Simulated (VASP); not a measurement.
# What goes wrong when YSb is relaxed with a bad input

Some relaxations of YSb get a fault in the input on purpose. Which of them show, and how? The starting structure is a measured crystal structure from the Crystallography Open Database.

Main program and level: VASP 6.6.1; Kohn-Sham DFT with plane waves and PAW; PBEsol.

The database entry behind the starting cell differs from later determinations by our own check (about 0.5 % long), so it need not match the best structure at ambient conditions.

## (1) Set-up

Symmetry: Fm-3m, No. 225, cubic system. The conventional cell has a = 6.190 Å, b = 6.190 Å, c = 6.190 Å, α = 90.00°, β = 90.00°, γ = 90.00°. Sb has 6 Y at 3.10 Å nearest. Nearest to Y lie 6 Sb at 3.10 Å. Farther neighbours are not listed.

## (2) Reference relaxation

This run starts from the cell of an earlier relaxation, which isn't shown; the restart sets up the plane waves anew.

The input, INCAR:

```
SYSTEM = YSb
PREC = Accurate
ENCUT = 450
EDIFF = 1E-06
NELM = 100
ISMEAR = 0
SIGMA = 0.03
LREAL = .FALSE.
ALGO = Normal
GGA = PS
LORBIT = 11
LWAVE = .FALSE.
LCHARG = .FALSE.
KPAR = 2
IBRION = 2
NSW = 50
ISIF = 3
EDIFFG = -0.01
```

The input, POSCAR:

```
YSb
1.0
    0.0000000000      3.0593503487      3.0593503487
    3.0593503487      0.0000000000      3.0593503487
    3.0593503487      3.0593503487      0.0000000000
Sb Y
1 1
Direct
    0.0000000000      0.0000000000      0.0000000000
    0.5000000000      0.5000000000      0.5000000000
```

The input, KPOINTS:

```
Automatic mesh
0
Gamma
6 6 6
0 0 0
```

Potentials, in the order of the species: Sb and Y_sv (PBE family, release 64).

Launch:

```console
> mpirun -np 2 vasp_std
```

The log of the run:

```text
[banner, memory and clock lines left out]
running    2 mpi-ranks, on    1 nodes
 distrk:  each k-point on    1 cores,    2 groups
 distr:  one band on    1 cores,    1 groups

 POSCAR found type information on POSCAR SbY
 POSCAR found :  2 types and       2 ions
|                                                                             |
|               ----> ADVICE to this user running VASP <----                  |
|                                                                             |
|     You enforced a specific xc type in the INCAR file but a different       |
|     [... a line on the potential file left out ...]
|     I HOPE YOU KNOW WHAT YOU ARE DOING!                                     |
|                                                                             |

 LDA part: xc-table for (Slater+PW92), standard interpolation
 POSCAR, INCAR and KPOINTS ok, starting setup
 FFT: planning ... GRIDC
 FFT: planning ... GRID_SOFT
 FFT: planning ... GRID
 WAVECAR not read
 entering main loop
       N       E                     dE             d eps       ncg     rms          rms(c)
DAV:   1     0.450080832288E+02    0.45008E+02   -0.68022E+03   384   0.104E+03
DAV:   2    -0.103872269561E+02   -0.55395E+02   -0.52863E+02   448   0.213E+02
DAV:   3    -0.144807487591E+02   -0.40935E+01   -0.40562E+01   720   0.408E+01
DAV:   4    -0.145586368941E+02   -0.77888E-01   -0.77802E-01   480   0.567E+00
DAV:   5    -0.145611506568E+02   -0.25138E-02   -0.25136E-02   580   0.905E-01    0.264E+01
DAV:   6    -0.138476176850E+02    0.71353E+00   -0.13916E+00   440   0.669E+00    0.188E+01
DAV:   7    -0.138110369986E+02    0.36581E-01   -0.10816E+00   500   0.586E+00    0.347E+00
DAV:   8    -0.137761876747E+02    0.34849E-01   -0.40923E-01   440   0.391E+00    0.751E-01
DAV:   9    -0.137694944590E+02    0.66932E-02   -0.32949E-02   432   0.116E+00    0.370E-01
DAV:  10    -0.137694775583E+02    0.16901E-04   -0.94783E-04   528   0.269E-01    0.246E-01
DAV:  11    -0.137694666857E+02    0.10873E-04   -0.21515E-04   452   0.150E-01    0.912E-02
DAV:  12    -0.137694664419E+02    0.24384E-06   -0.20121E-05   476   0.423E-02    0.182E-02
DAV:  13    -0.137694651359E+02    0.13059E-05   -0.62476E-06   536   0.147E-02    0.846E-03
DAV:  14    -0.137694650798E+02    0.56123E-07   -0.72609E-07   288   0.601E-03
   1 F= -.13769465E+02 E0= -.13768835E+02  d E =-.137695E+02
 curvature:   0.00 expect dE= 0.000E+00 dE for cont linesearch  0.000E+00
 trial: gam= 0.00000 g(F)=  0.147E-64 g(S)=  0.248E-05 ort = 0.000E+00 (trialstep = 0.100E+01)
 search vector abs. value=  0.248E-05
 reached required accuracy - stopping structural energy minimisation
```

Run time: 3.4 s. Hardware: 2 MPI ranks of Intel Xeon 6975P-C (Granite Rapids), shared host; peak memory 0.33 GiB; 6.1 s of CPU time.

The logs omit lines about the potential files and the build; timing stands in the text.

From OUTCAR (step 2):

```text
ion  position               nearest neighbor table
   1  0.000  0.000  0.000-   2 3.06   2 3.06   2 3.06   2 3.06   2 3.06   2 3.06
   2  0.500  0.500  0.500-   1 3.06   1 3.06   1 3.06   1 3.06   1 3.06   1 3.06

  LATTYP: Found a face centered cubic cell.
 ALAT       =     6.1187006974

 Subroutine GETGRP returns: Found 48 space group operations
 (whereof 48 operations were pure point group operations)

The static configuration has the point symmetry O_h .

 Found     16 irreducible k-points:

   k-points           NKPTS =     16   k-points in BZ     NKDIM =     16   number of bands    NBANDS=     12

   dimension x,y,z NGX =    30 NGY =   30 NGZ =   30
   dimension x,y,z NGXF=    60 NGYF=   60 NGZF=   60

   ENCUT  =  450.0 eV  33.07 Ry    5.75 a.u.   7.48  7.48  7.48*2*pi/ulx,y,z

   NELECT =      16.0000    total number of electrons

 k-points in reciprocal lattice and weights: Automatic mesh
   0.00000000  0.00000000  0.00000000       0.005
   0.16666667  0.00000000  0.00000000       0.037
   0.33333333  0.00000000  0.00000000       0.037
   0.50000000  0.00000000  0.00000000       0.019
   0.16666667  0.16666667  0.00000000       0.028
   0.33333333  0.16666667  0.00000000       0.111
   0.50000000  0.16666667  0.00000000       0.111
  -0.33333333  0.16666667  0.00000000       0.111
  -0.16666667  0.16666667  0.00000000       0.056
[...]
-0.33333333  0.33333333  0.16666667       0.111
  -0.33333333  0.50000000  0.16666667       0.056

 average (electrostatic) potential at core
       1 -86.0912       2 -35.3062

 E-fermi :   5.0398

 k-point     1 :       0.0000    0.0000    0.0000
  band No.  band energies     occupation
      1     -37.3918      2.00000
      2     -17.3867      2.00000
      3     -17.3867      2.00000
      4     -17.3867      2.00000
      5      -4.7213      2.00000
      6       6.0784      0.00000
      7       6.0784      0.00000
      8       6.0784      0.00000
      9       6.3355      0.00000
     10       6.3355      0.00000
    ...

 k-point     2 :       0.1667    0.0000    0.0000
  band No.  band energies     occupation
    ...
      4     -17.3879      2.00000
      5      -4.4185      2.00000
      6       4.0351      2.00000
      7       4.7895      2.00000
      8       4.7895      2.00000
      9       6.7465      0.00000
     10       6.7465      0.00000
     11       6.9428      0.00000
     12       8.6652      0.00000

 k-point     3 :       0.3333    0.0000    0.0000
  band No.  band energies     occupation
    ...
      4     -17.3903      2.00000
      5      -3.6672      2.00000
      6       1.9210      2.00000
      7       3.7805      2.00000
      8       3.7805      2.00000
      9       7.4160      0.00000
     10       7.5821      0.00000
     11       7.5821      0.00000
     12      10.4573      0.00000

  Total       -0.0058497     -0.0058497     -0.0058497     -0.0000000     -0.0000000      0.0000000
  in kB       -0.1636536     -0.1636536     -0.1636536     -0.0000000     -0.0000000      0.0000000
  external PRESSURE =      -0.1636536 kB  Pullay stress =       0.0000000 kB

  energy-cutoff  :      450.00
  volume of cell :       57.27
      direct lattice vectors                 reciprocal lattice vectors
     0.000000000  3.059350349  3.059350349    -0.163433390  0.163433390  0.163433390
     3.059350349  0.000000000  3.059350349     0.163433390 -0.163433390  0.163433390
     3.059350349  3.059350349  0.000000000     0.163433390  0.163433390 -0.163433390

 POSITION                                       TOTAL-FORCE (eV/Angst)
 -----------------------------------------------------------------------------------
      0.00000      0.00000      0.00000         0.000000      0.000000      0.000000
      3.05935      3.05935      3.05935         0.000000     -0.000000      0.000000
 -----------------------------------------------------------------------------------
    total drift:                                0.000000     -0.000000      0.000000

  FREE ENERGIE OF THE ION-ELECTRON SYSTEM (eV)
  ---------------------------------------------------
  free  energy   TOTEN  =       -13.7694650798 eV

  energy  without entropy=      -13.7682044537  energy(sigma->0) =      -13.76883477

 reached required accuracy - stopping structural energy minimisation

 total charge
# of ion       s       p       d       f       tot
--------------------------------------------------
    1        1.118   1.456   0.014   0.000   2.589
    2        2.170   6.317   0.981   0.029   9.497
--------------------------------------------------
tot          3.289   7.773   0.996   0.029  12.086

[... 3 further parts left out ...]
```

The run shows no gap at this level; if that holds and bands cross the Fermi level widely, this k-mesh is coarse for it. The PAW data sets were made with PBE, which is usual practice but a small mismatch for other functionals. The run keeps the 48 symmetry operations of its start, so it cannot find a distortion of lower symmetry.

The reference relaxation ends at 28.634 Å³ an atom.

## (3) Relaxation with the cell held fixed (ISIF = 2)

A slip made on purpose: the cell held fixed (ISIF = 2). Against step 2 the input has ISIF = 2 (also changed: NELM).

Changes to INCAR since step 2:

```diff
@@ -4,3 +4,3 @@
 EDIFF = 1E-06
-NELM = 100
+NELM = 60
 ISMEAR = 0
@@ -16,3 +16,3 @@
 NSW = 50
-ISIF = 3
+ISIF = 2
 EDIFFG = -0.01
```

The input, POSCAR:

```
YSb
1.0
    0.0000000000      3.0950000000      3.0950000000
    3.0950000000      0.0000000000      3.0950000000
    3.0950000000      3.0950000000      0.0000000000
Sb Y
1 1
Direct
    0.0000000000      0.0000000000      0.0000000000
    0.5000000000      0.5000000000      0.5000000000
```

KPOINTS is that of step 2.

Launch:

```console
> mpirun -np 2 vasp_std
```

The log of the run:

```text
[banner, memory and clock lines left out]
running    2 mpi-ranks, on    1 nodes
[...]
[... a notice as in an earlier step ...]

 LDA part: xc-table for (Slater+PW92), standard interpolation
 POSCAR, INCAR and KPOINTS ok, starting setup
[...]
entering main loop
       N       E                     dE             d eps       ncg     rms          rms(c)
DAV:   1     0.500616513518E+02    0.50062E+02   -0.67067E+03   384   0.103E+03
DAV:   2    -0.102725591929E+02   -0.60334E+02   -0.56054E+02   444   0.224E+02
DAV:   3    -0.145131844026E+02   -0.42406E+01   -0.41968E+01   724   0.426E+01
DAV:   4    -0.145995418269E+02   -0.86357E-01   -0.86261E-01   488   0.613E+00
[...]
DAV:  12    -0.137569695536E+02    0.36650E-05   -0.16927E-04   480   0.925E-02    0.128E-02
DAV:  13    -0.137569653261E+02    0.42275E-05   -0.26989E-05   520   0.294E-02    0.376E-02
DAV:  14    -0.137569654343E+02   -0.10817E-06   -0.40546E-06   472   0.129E-02
   1 F= -.13756965E+02 E0= -.13756660E+02  d E =-.137570E+02
[...]
reached required accuracy - stopping structural energy minimisation
```

It took 3.6 s on 2 MPI ranks; peak memory 0.33 GiB.

OUTCAR, selected parts (step 3):

```text
  Total       -0.7261532     -0.7261532     -0.7261532      0.0000000     -0.0000000     -0.0000000
  in kB      -19.6212603    -19.6212603    -19.6212603      0.0000000     -0.0000000     -0.0000000
  external PRESSURE =     -19.6212603 kB  Pullay stress =       0.0000000 kB

 POSITION                                       TOTAL-FORCE (eV/Angst)
 -----------------------------------------------------------------------------------
      0.00000      0.00000      0.00000        -0.000000      0.000000     -0.000000
      3.09500      3.09500      3.09500         0.000000     -0.000000      0.000000
 -----------------------------------------------------------------------------------
    total drift:                                0.000000     -0.000000      0.000000

  FREE ENERGIE OF THE ION-ELECTRON SYSTEM (eV)
  ---------------------------------------------------
  free  energy   TOTEN  =       -13.7569654343 eV

  energy  without entropy=      -13.7563548771  energy(sigma->0) =      -13.75666016

[... 2 parts as in an earlier step ...]

[... 2 further parts left out ...]
[key lines of the parts left out:]
E-fermi :   4.7883
```

With the cell held fixed (ISIF = 2) the cell ends at 29.647 Å³ an atom, +3.54 % from the reference.

## (4) Relaxation with too few ionic steps

A slip made on purpose: too few ionic steps. Against step 2 the input has NSW = 2 (also changed: NELM).

Changes to INCAR since step 3:

```diff
@@ -15,4 +15,4 @@
 IBRION = 2
-NSW = 50
-ISIF = 2
+NSW = 2
+ISIF = 3
 EDIFFG = -0.01
```

POSCAR is that of step 3.

KPOINTS is that of step 3.

Launch:

```console
> mpirun -np 2 vasp_std
```

The log of the run:

```text
[... set-up lines as in an earlier step ...]
 entering main loop
       N       E                     dE             d eps       ncg     rms          rms(c)
[... 14 cycles as in an earlier step ...]
   1 F= -.13756965E+02 E0= -.13756660E+02  d E =-.137570E+02
[...]
N       E                     dE             d eps       ncg     rms          rms(c)
DAV:   1    -0.139962751786E+02   -0.23931E+00   -0.49813E+00   472   0.169E+01    0.363E+00
DAV:   2    -0.138171178848E+02    0.17916E+00   -0.46751E-01   484   0.599E+00    0.183E+00
DAV:   3    -0.137565406093E+02    0.60577E-01   -0.33071E-01   592   0.354E+00    0.167E+00
DAV:   4    -0.137627045173E+02   -0.61639E-02   -0.16904E-02   456   0.118E+00    0.648E-01
DAV:   5    -0.137653749288E+02   -0.26704E-02   -0.10671E-02   720   0.477E-01    0.156E-01
DAV:   6    -0.137659734775E+02   -0.59855E-03   -0.84574E-04   668   0.176E-01    0.879E-02
DAV:   7    -0.137660719293E+02   -0.98452E-04   -0.79254E-05   544   0.610E-02    0.362E-02
DAV:   8    -0.137660891197E+02   -0.17190E-04   -0.30351E-05   564   0.369E-02    0.900E-03
DAV:   9    -0.137660897733E+02   -0.65362E-06   -0.11198E-06   384   0.102E-02
   2 F= -.13766090E+02 E0= -.13765597E+02  d E =-.912434E-02
 trial-energy change:   -0.009124  1 .order   -0.008364   -0.038157    0.021429
 step:   0.6576(harm=  0.6404)  dis= 0.00000  next Energy=   -13.769728 (dE=-0.128E-01)
```

Wall time 5.8 s (2 MPI ranks); peak memory 0.34 GiB.

OUTCAR, selected parts (step 4):

```text
  Total        0.4078100      0.4078100      0.4078100      0.0000000     -0.0000000      0.0000000
  in kB       11.6192931     11.6192931     11.6192931      0.0000000     -0.0000000      0.0000000
  external PRESSURE =      11.6192931 kB  Pullay stress =       0.0000000 kB

 POSITION                                       TOTAL-FORCE (eV/Angst)
 -----------------------------------------------------------------------------------
      3.04079     -0.00000      3.04079         0.000000     -0.000000      0.000000
      3.04079      3.04079      3.04079        -0.000000      0.000000     -0.000000
 -----------------------------------------------------------------------------------
    total drift:                                0.000000     -0.000000      0.000000

  FREE ENERGIE OF THE ION-ELECTRON SYSTEM (eV)
  ---------------------------------------------------
  free  energy   TOTEN  =       -13.7660897733 eV

  energy  without entropy=      -13.7651036288  energy(sigma->0) =      -13.76559670

[... 1 part as in an earlier step ...]

[... 2 further parts left out ...]
[key lines of the parts left out:]
E-fermi :   5.1834
```

The relaxation used up its 2 ionic steps (NSW) before forces and stress met EDIFFG.

## (5) Relaxation with a functional's name that the tag doesn't take

A slip made on purpose: a functional's name that the tag doesn't take. Against step 2 the input has GGA = PBESOL (also changed: NELM).

Changes to INCAR since step 4:

```diff
@@ -9,3 +9,3 @@
 ALGO = Normal
-GGA = PS
+GGA = PBESOL
 LORBIT = 11
@@ -15,3 +15,3 @@
 IBRION = 2
-NSW = 2
+NSW = 50
 ISIF = 3
```

POSCAR is that of step 4.

KPOINTS is that of step 4.

Launch:

```console
> mpirun -np 2 vasp_std
```

The log of the run:

```text
[banner, memory and clock lines left out]
running    2 mpi-ranks, on    1 nodes
[...]
|                                                                             |
|     EEEEEEE  RRRRRR   RRRRRR   OOOOOOO  RRRRRR      ###     ###     ###     |
|     E        R     R  R     R  O     O  R     R     ###     ###     ###     |
|     E        R     R  R     R  O     O  R     R     ###     ###     ###     |
|     EEEEE    RRRRRR   RRRRRR   O     O  RRRRRR       #       #       #      |
|     E        R   R    R   R    O     O  R   R                               |
|     E        R    R   R    R   O     O  R    R      ###     ###     ###     |
|     EEEEEEE  R     R  R     R  OOOOOOO  R     R     ###     ###     ###     |
|                                                                             |
|     Error: One of the selected functionals does not exist.                  |
|                                                                             |
|       ---->  I REFUSE TO CONTINUE WITH THIS SICK JOB ... BYE!!! <----       |
|                                                                             |

1
1
```

Wall time 2.6 s (2 MPI ranks).

VASP stopped with this message: “Error: One of the selected functionals does not exist”.

## (6) Relaxation with a cutoff far too low

A slip made on purpose: a cutoff far too low. Against step 2 the input has PREC = Normal and ENCUT = 110 (also changed: NELM).

Changes to INCAR since step 5:

```diff
@@ -1,4 +1,4 @@
 SYSTEM = YSb
-PREC = Accurate
-ENCUT = 450
+PREC = Normal
+ENCUT = 110
 EDIFF = 1E-06
@@ -9,3 +9,3 @@
 ALGO = Normal
-GGA = PBESOL
+GGA = PS
 LORBIT = 11
```

POSCAR is that of step 5.

KPOINTS is that of step 5.

Launch:

```console
> mpirun -np 2 vasp_std
```

The log of the run:

```text
[... set-up lines as in an earlier step ...]
 entering main loop
       N       E                     dE             d eps       ncg     rms          rms(c)
DAV:   1     0.867697727383E+01    0.86770E+01   -0.35765E+03   448   0.407E+02
DAV:   2    -0.152984505873E+02   -0.23975E+02   -0.23336E+02   568   0.103E+02
DAV:   3    -0.160202869320E+02   -0.72184E+00   -0.72052E+00   508   0.154E+01
DAV:   4    -0.160356299822E+02   -0.15343E-01   -0.15342E-01   548   0.191E+00
[...]
DAV:  12    -0.143133818367E+02    0.52698E-05   -0.66524E-06   448   0.175E-02    0.712E-03
DAV:  13    -0.143133872751E+02   -0.54385E-05   -0.15560E-06   408   0.769E-03    0.116E-03
DAV:  14    -0.143133864068E+02    0.86830E-06   -0.33344E-07   236   0.366E-03
   1 F= -.14313386E+02 E0= -.14313244E+02  d E =-.143134E+02
[...]
2 F= 0.14321426E+02 E0= 0.14322234E+02  d E =0.286348E+02
[...]
3 F= -.15770967E+02 E0= -.15770497E+02  d E =-.145758E+01
[...]
4 F= -.15846996E+02 E0= -.15846526E+02  d E =-.153361E+01
[...]
5 F= -.15864894E+02 E0= -.15864423E+02  d E =-.155151E+01
[...]
reached required accuracy - stopping structural energy minimisation
```

Wall time 1.6 s (2 MPI ranks); peak memory 0.2 GiB.

Parts of OUTCAR (step 6):

```text
  Total       -0.0143965     -0.0143965     -0.0143965      0.0000000      0.0000000     -0.0000000
  in kB       -0.4919394     -0.4919394     -0.4919394      0.0000000      0.0000000     -0.0000000
  external PRESSURE =      -0.4919394 kB  Pullay stress =       0.0000000 kB

 POSITION                                       TOTAL-FORCE (eV/Angst)
 -----------------------------------------------------------------------------------
      0.00000      0.00000      0.00000        -0.000000      0.000000     -0.000000
      2.86204      2.86204      2.86204         0.000000     -0.000000      0.000000
 -----------------------------------------------------------------------------------
    total drift:                                0.000000      0.000000      0.000000

  FREE ENERGIE OF THE ION-ELECTRON SYSTEM (eV)
  ---------------------------------------------------
  free  energy   TOTEN  =       -15.8648935899 eV

  energy  without entropy=      -15.8639532750  energy(sigma->0) =      -15.86442343

[... 2 parts as in an earlier step ...]

[... 2 further parts left out ...]
[key lines of the parts left out:]
E-fermi :   6.9077
```

With a cutoff far too low the cell ends at 23.444 Å³ an atom, -18.13 % from the reference.

## (7) The runs compared

| run | ended | volume (Å³/atom) | change (%) | pressure left (GPa) | core minutes |
| --- | --- | --- | --- | --- | --- |
| reference | converged | 28.634 | - | -0.02 | 0.373 |
| the cell held fixed (ISIF = 2) | converged | 29.647 | 3.54 | -1.96 | 0.12 |
| too few ionic steps | not converged | - | - | - | 0.193 |
| a functional's name that the tag doesn't take | stopped by VASP | - | - | - | 0.0867 |
| a cutoff far too low | converged | 23.444 | -18.13 | -0.05 | 0.0533 |

Core minutes are wall time times ranks, summed over the relaxations behind a row (those for a bulk modulus apart), on shared hosts.

## (8) What came out

| Property | Result |
| --- | --- |
| volume of the reference | 28.63 Å³/atom |
| volume against the reference, the cell held fixed (ISIF = 2) | +3.54 % |
| volume against the reference, a cutoff far too low | -18.13 % |
| run with too few ionic steps | not converged |
| run with a functional's name that the tag doesn't take | stopped by VASP |

VASP stopped by itself in the run with a functional's name that the tag doesn't take. The run with too few ionic steps didn't converge. Finished, but with signs in the output that stand out against the reference: the cell held fixed (ISIF = 2), with the volume kept at the input's, +3.5 % from the reference (signs: a stress of up to 2.0 GPa); a cutoff far too low, with the volume changed by -18.1 % (signs: -36.0 GPa at the first ionic step (of the first relaxations, not shown; reference: -2.0 GPa) and an energy that rises by up to 14.3 eV an atom on the way). The reference was restarted once and the runs with a slip weren't, so their cells may not have settled fully. Further runs on this material are not shown.

[Lines on the potential files, build, host, timing and source positions are cut from VASP's logs without a mark.]

[Logs are printed without paths, hosts, clocks, repeated set-up lines and the standing remarks that a program may print on its own settings, such as how far it seeks lower states.]

[Hosts, paths, dates, database ids (printed as entryN), source tags and the programs' standing remarks are cut or masked in the printed files.]
